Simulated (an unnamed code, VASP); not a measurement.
# ZrAs2 in two plane-wave programs, part 2 of 2

Wanted: the spread between two codes on one cell, functional and k mesh. The cell is taken from a series of runs on this material, whose earlier steps may have relaxed, scaled, displaced or heated it; both programs get it as it stands.

VASP 6.6.1 and the unnamed code.

So far: Starting point; the unnamed code: relaxation of cell and atoms, PBEsol.

## (3) VASP: relaxation of cell and atoms, PBEsol

Level of this step: PBEsol; plane waves and PAW (Zr_sv, As) (VASP).

The same cell, functional, mesh and smearing now go to VASP, with its own data sets.

Lines of VASP's logs that name or quote its potential files are left out.

INCAR

```
SYSTEM = ZrAs2
PREC = Accurate
ENCUT = 500
EDIFF = 1E-07
NELM = 120
ISMEAR = 1
SIGMA = 0.15
LREAL = .FALSE.
ALGO = Normal
GGA = PS
NBANDS = 56
LASPH = .TRUE.
LORBIT = 11
LWAVE = .FALSE.
LCHARG = .FALSE.
ISIF = 3
IBRION = 2
NSW = 80
EDIFFG = -0.005
GGA_COMPAT = .FALSE.
NELMIN = 4
KPAR = 2
```

POSCAR

```
ZrAs2
1.0
    6.7561890000      0.0000000000      0.0000000000
    0.0000000000      3.6692700000      0.0000000000
    0.0000000000      0.0000000000      9.0036510000
Zr As
4 8
Direct
    0.7711459819      0.7500001363      0.8373971848
    0.2288540181      0.2500001363      0.1626028152
    0.7288539441      0.2500001363      0.3373971292
    0.2711459078      0.7500001363      0.6626028708
    0.9178406643      0.7500001363      0.1461972482
    0.0821593357      0.2500001363      0.8538027518
    0.5821592617      0.2500001363      0.6461971927
    0.4178407383      0.7500001363      0.3538028073
    0.8791659026      0.7500001363      0.5424623855
    0.1208340974      0.2500001363      0.4575376145
    0.6208341715      0.2500001363      0.0424624411
    0.3791658285      0.7500001363      0.9575375589
```

KPOINTS

```
Automatic mesh
0
Gamma
4 8 4
0 0 0
```

PAW data sets: Zr_sv and As (PBE family, release 64).

Started as:

```
> mpirun -np 2 vasp_std
```

Numbers of over 12 decimals in the logs are rounded to 6 here.

What it wrote:

```text
[banner, memory and clock lines left out]
running    2 mpi-ranks, on    1 nodes
 distrk:  each k-point on    1 cores,    2 groups
 distr:  one band on    1 cores,    1 groups

 POSCAR found type information on POSCAR ZrAs
 POSCAR found :  2 types and      12 ions
|                                                                             |
|               ----> ADVICE to this user running VASP <----                  |
|                                                                             |
|     You enforced a specific xc type in the INCAR file but a different       |
|     [... a line on the potential file left out ...]
|     I HOPE YOU KNOW WHAT YOU ARE DOING!                                     |
|                                                                             |

 LDA part: xc-table for (Slater+PW92), standard interpolation
 POSCAR, INCAR and KPOINTS ok, starting setup
 FFT: planning ... GRIDC
 FFT: planning ... GRID_SOFT
 FFT: planning ... GRID
 WAVECAR not read
 entering main loop
       N       E                     dE             d eps       ncg     rms          rms(c)
DAV:   1     0.679945398440E+03    0.67995E+03   -0.41390E+04  5048   0.143E+03
DAV:   2    -0.257743697409E+02   -0.70572E+03   -0.68586E+03  5824   0.370E+02
DAV:   3    -0.870923448357E+02   -0.61318E+02   -0.60442E+02  7184   0.878E+01
DAV:   4    -0.919516982877E+02   -0.48594E+01   -0.48426E+01  7856   0.209E+01
DAV:   5    -0.921410768262E+02   -0.18938E+00   -0.18932E+00  6752   0.397E+00    0.291E+01
DAV:   6    -0.883315362593E+02    0.38095E+01   -0.17146E+01  6104   0.129E+01    0.114E+01
DAV:   7    -0.882571122457E+02    0.74424E-01   -0.14031E+00  7376   0.353E+00    0.470E+00
DAV:   8    -0.882329421721E+02    0.24170E-01   -0.10367E-01  6168   0.124E+00    0.593E-01
DAV:   9    -0.882324218540E+02    0.52032E-03   -0.11414E-02  7448   0.367E-01    0.295E-01
DAV:  10    -0.882324913779E+02   -0.69524E-04   -0.22321E-03  6736   0.233E-01    0.474E-02
DAV:  11    -0.882324802513E+02    0.11127E-04   -0.83022E-05  6248   0.415E-02    0.158E-02
DAV:  12    -0.882324761142E+02    0.41371E-05   -0.12386E-05  6768   0.149E-02    0.604E-03
DAV:  13    -0.882324749008E+02    0.12134E-05   -0.11544E-06  6512   0.371E-03    0.119E-03
DAV:  14    -0.882324747835E+02    0.11739E-06   -0.93454E-08  3608   0.138E-03    0.609E-04
DAV:  15    -0.882324747052E+02    0.78229E-07   -0.16998E-08  3600   0.571E-04
   1 F= -.88232475E+02 E0= -.88232098E+02  d E =-.882325E+02
[...]
2 F= -.88232403E+02 E0= -.88231967E+02  d E =0.713675E-04
[...]
3 F= -.88233342E+02 E0= -.88232935E+02  d E =-.866979E-03
[...]
4 F= -.88233341E+02 E0= -.88232935E+02  d E =-.866728E-03
 curvature:  -0.25 expect dE=-0.123E-04 dE for cont linesearch -0.177E-06
 ZBRENT: accuracy reached
 trial: gam= 0.02806 g(F)=  0.332E-04 g(S)=  0.164E-04 ort =-0.505E-04 (trialstep = 0.900E+00)
 search vector abs. value=  0.495E-04
 bond charge predicted
       N       E                     dE             d eps       ncg     rms          rms(c)
DAV:   1    -0.882333822740E+02   -0.40849E-04   -0.22830E-03  5120   0.223E-01    0.326E-02
DAV:   2    -0.882333743138E+02    0.79602E-05   -0.10760E-04  6304   0.404E-02    0.154E-02
DAV:   3    -0.882333682546E+02    0.60592E-05   -0.15013E-05  6376   0.181E-02    0.409E-03
DAV:   4    -0.882333685037E+02   -0.24918E-06   -0.17932E-06  7176   0.437E-03    0.236E-03
DAV:   5    -0.882333687437E+02   -0.23993E-06   -0.13818E-07  3800   0.159E-03    0.122E-03
DAV:   6    -0.882333689569E+02   -0.21328E-06   -0.70887E-08  3336   0.951E-04    0.187E-04
DAV:   7    -0.882333689623E+02   -0.53269E-08   -0.25579E-08  3112   0.691E-04
   5 F= -.88233369E+02 E0= -.88232946E+02  d E =-.275287E-04
 trial-energy change:   -0.000028  1 .order   -0.000028   -0.000043   -0.000013
 step:   1.3488(harm=  1.2794)  dis= 0.00072  next Energy=   -88.233372 (dE=-0.307E-04)
 reached required accuracy - stopping structural energy minimisation
```

Hardware: 2 MPI ranks of Intel Xeon Platinum 8375C at 2.90GHz (Ice Lake), shared host.

Parts of OUTCAR (step 3):

```text
ion  position               nearest neighbor table
   1  0.771  0.750  0.837-   9 2.75   6 2.79   6 2.79  11 2.79  11 2.79   7 2.82   7 2.82  12 2.86
                             5 2.95   4 3.73   4 3.73
   2  0.229  0.250  0.163-  10 2.75   5 2.79   5 2.79  12 2.79  12 2.79   8 2.82   8 2.82  11 2.86
                             6 2.95   3 3.73   3 3.73
   3  0.729  0.250  0.337-  11 2.75   8 2.79   8 2.79   9 2.79   9 2.79   5 2.82   5 2.82  10 2.86
                             7 2.95   2 3.73   2 3.73
   4  0.271  0.750  0.663-  12 2.75   7 2.79   7 2.79  10 2.79  10 2.79   6 2.82   6 2.82   9 2.86
                             8 2.95   1 3.73   1 3.73
   5  0.918  0.750  0.146-   2 2.79   2 2.79   3 2.82   3 2.82  11 2.87  11 2.87   1 2.95
   6  0.082  0.250  0.854-   1 2.79   1 2.79   4 2.82   4 2.82  12 2.87  12 2.87   2 2.95
   7  0.582  0.250  0.646-   4 2.79   4 2.79   1 2.82   1 2.82   9 2.87   9 2.87   3 2.95
   8  0.418  0.750  0.354-   3 2.79   3 2.79   2 2.82   2 2.82  10 2.87  10 2.87   4 2.95
   9  0.879  0.750  0.542-  10 2.57  10 2.57   1 2.75   3 2.79   3 2.79   4 2.86   7 2.87   7 2.87

  LATTYP: Found a simple orthorhombic cell.
 ALAT       =     3.6692700000
 B/A-ratio  =     1.8412896843
 C/A-ratio  =     2.4537989845

 Subroutine GETGRP returns: Found  8 space group operations
 (whereof  2 operations were pure point group operations)

The static configuration has the point symmetry S_2 .
 The point group associated with its full space group is D_2h.

 Found     45 irreducible k-points:

   k-points           NKPTS =     45   k-points in BZ     NKDIM =     45   number of bands    NBANDS=     56

   dimension x,y,z NGX =    50 NGY =   28 NGZ =   70
   dimension x,y,z NGXF=   100 NGYF=   56 NGZF=  140

   ENCUT  =  500.0 eV  36.75 Ry    6.06 a.u.  12.32  6.69 16.42*2*pi/ulx,y,z

   NELECT =      88.0000    total number of electrons

 k-points in reciprocal lattice and weights: Automatic mesh
   0.00000000  0.00000000  0.00000000       0.008
   0.25000000  0.00000000  0.00000000       0.016
   0.50000000  0.00000000  0.00000000       0.008
   0.00000000  0.12500000  0.00000000       0.016
   0.25000000  0.12500000  0.00000000       0.031
   0.50000000  0.12500000  0.00000000       0.016
   0.00000000  0.25000000  0.00000000       0.016
   0.25000000  0.25000000  0.00000000       0.031
   0.50000000  0.25000000  0.00000000       0.016
[...]
0.25000000  0.50000000  0.50000000       0.016
   0.50000000  0.50000000  0.50000000       0.008

 average (electrostatic) potential at core
       1 -75.4961       2 -75.4961       3 -75.4961       4 -75.4962       5 -45.8654
       6 -45.8654       7 -45.8654       8 -45.8654       9 -46.5739      10 -46.5739
      11 -46.5739      12 -46.5739

 E-fermi :   8.3668

 k-point     1 :       0.0000    0.0000    0.0000
  band No.  band energies     occupation
    ...
     41       6.8497      2.00000
     42       7.4455      2.00000
     43       7.8619      2.00002
     44       8.0406      2.00875
     45       8.3809      0.84069
     46       8.9769     -0.00000
     47       9.0865     -0.00000
     48       9.2726     -0.00000
     49       9.3411     -0.00000
     50       9.6598     -0.00000
    ...

 k-point     2 :       0.2500    0.0000    0.0000
  band No.  band energies     occupation
    ...
     39       6.9240      2.00000
     40       7.0649      2.00000
     41       7.3671      2.00000
     42       7.6482      2.00000
     43       7.7755      2.00000
     44       8.4255      0.39042
     45       8.7724     -0.00089
     46       8.9870     -0.00000
     47       9.1639     -0.00000
     48       9.1662     -0.00000
    ...

 k-point     3 :       0.5000    0.0000    0.0000
  band No.  band energies     occupation
    ...
     40       7.5333      2.00000
     41       7.8150      2.00000
     42       7.8150      2.00000
     43       8.3645      1.02529
     44       8.3645      1.02514
     45       8.5216     -0.05633
     46       8.5216     -0.05633
     47       9.1384     -0.00000
     48       9.1384     -0.00000
     49       9.5096     -0.00000
    ...

  Total       -0.0116018     -0.0176871     -0.0054743      0.0000000      0.0000000      0.0000000
  in kB       -0.0830273     -0.1265766     -0.0391763      0.0000000      0.0000000      0.0000000
  external PRESSURE =      -0.0829267 kB  Pullay stress =       0.0000000 kB

  energy-cutoff  :      500.00
  volume of cell :      223.88
      direct lattice vectors                 reciprocal lattice vectors
     6.764750122 -0.000000000  0.000000000     0.147825120 -0.000000000  0.000000000
     0.000000000  3.673290288  0.000000000     0.000000000  0.272235495  0.000000000
     0.000000000  0.000000000  9.009637555     0.000000000  0.000000000  0.110992256

 POSITION                                       TOTAL-FORCE (eV/Angst)
 -----------------------------------------------------------------------------------
      5.21688      2.75497      7.54481        -0.001123      0.000000      0.003605
      1.54787      0.91832      1.46482         0.001123      0.000000     -0.003605
      4.93025      0.91832      3.03999         0.001123      0.000000      0.003605
      1.83450      2.75497      5.96964        -0.001123      0.000000     -0.003605
      6.20939      2.75497      1.31704         0.004273      0.000000      0.000730
      0.55536      0.91832      7.69260        -0.004273      0.000000     -0.000730
      3.93773      0.91832      5.82186        -0.004273      0.000000      0.000730
      2.82702      2.75497      3.18778         0.004273      0.000000     -0.000730
      5.94618      2.75497      4.88795        -0.003127      0.000000      0.000596
      0.81857      0.91832      4.12169         0.003127      0.000000     -0.000596
      4.20095      0.91832      0.38313         0.003127      0.000000      0.000596
      2.56380      2.75497      8.62651        -0.003127      0.000000     -0.000596
 -----------------------------------------------------------------------------------
    total drift:                               -0.002262     -0.002082      0.002055

  FREE ENERGIE OF THE ION-ELECTRON SYSTEM (eV)
  ---------------------------------------------------
  free  energy   TOTEN  =       -88.2333689623 eV

  energy  without entropy=      -88.2321014467  energy(sigma->0) =      -88.23294646

 reached required accuracy - stopping structural energy minimisation

 total charge
# of ion       s       p       d       tot
------------------------------------------
    1        2.153   5.979   1.675   9.807
    2        2.153   5.979   1.675   9.807
    3        2.153   5.979   1.675   9.807
    4        2.153   5.979   1.675   9.807
    5        1.223   1.544   0.040   2.806
    6        1.223   1.544   0.040   2.806
    7        1.223   1.544   0.040   2.806
    8        1.223   1.544   0.040   2.806
    9        1.260   1.481   0.067   2.808
   10        1.260   1.481   0.067   2.808
   11        1.260   1.481   0.067   2.808
   12        1.260   1.481   0.067   2.808
--------------------------------------------------
tot         18.545  36.014   7.127  61.685

[... 3 further parts left out ...]
```

CONTCAR:

```
ZrAs2
   1.00000000000000
     6.7647501216804189   -0.0000000000000000    0.0000000000000000
     0.0000000000000000    3.6732902884271494    0.0000000000000000
     0.0000000000000000    0.0000000000000000    9.0096375552907126
  Zr              As
     4     8
Direct
     0.7711854042441326    0.7500001363000024    0.8374158606675673
     0.2288145957558674    0.2500001363000024    0.1625841393324326
     0.7288145217558684    0.2500001363000024    0.3374158050675699
     0.2711853301441318    0.7500001363000024    0.6625841949324301
     0.9179045407494879    0.7500001363000024    0.1461813108881863
     0.0820954592505120    0.2500001363000024    0.8538186891118137
     0.5820953852505131    0.2500001363000024    0.6461812553881906
     0.4179046147494870    0.7500001363000024    0.3538187446118095
     0.8789947508956629    0.7500001363000024    0.5425241948809145
     0.1210052491043370    0.2500001363000024    0.4574758051190855
     0.6210053232043379    0.2500001363000024    0.0425242504809120
     0.3789946767956622    0.7500001363000024    0.9574757495190880
```

The run keeps the 8 symmetry operations of its start, so it cannot find a distortion of lower symmetry.

## (4) Side by side

Known differences besides the potentials themselves: the data sets hold 168 valence electrons in the unnamed code (on its default PAW (the set named soft_2) files) and 88 in VASP; the cutoff is 420 eV in the unnamed code and 500 eV in VASP; the unnamed code makes its cores anew for this functional, VASP keeps those of its PBE data sets; the unnamed code adds a Pulay correction to the stress that steers its cell, VASP none. Total energies have different zeros and are not compared.

Both answers:

```tsv
quantity	unnamed code	VASP	difference
volume (Å³)	223.21	223.88	-0.30 %
edge a after relaxation, in the typed setting (Å)	6.758	6.765	-0.10 %
edge b after relaxation, in the typed setting (Å)	3.669	3.673	-0.11 %
edge c after relaxation, in the typed setting (Å)	9.002	9.010	-0.08 %
```

## (5) Results

| Quantity | Value |
| --- | --- |
| difference in volume (relaxation of cell and atoms, PBEsol) | -0.30 % |

The difference in volume is -0.30 % (relaxation of cell and atoms, PBEsol), within the 1.2 % picked in this series as the mark of a large difference, as far as the stopping tolerances let one tell. The data sets hold unlike numbers of valence electrons (168 in the unnamed code and 88 in VASP), so part of the differences may come from the potentials. How closely two codes agree says nothing of how well the functional describes the real material.

[Lines on the potential files, build, host, timing and source positions are cut from VASP's logs without a mark.]

[Logs are printed without paths, hosts, clocks, repeated set-up lines and the standing remarks that a program may print on its own settings, such as how far it seeks lower states.]

[Hosts, paths, dates, database ids (printed as entryN), source tags and the programs' standing remarks are cut or masked in the printed files.]

[VASP runs that did not converge can be left out without a line of their own.]
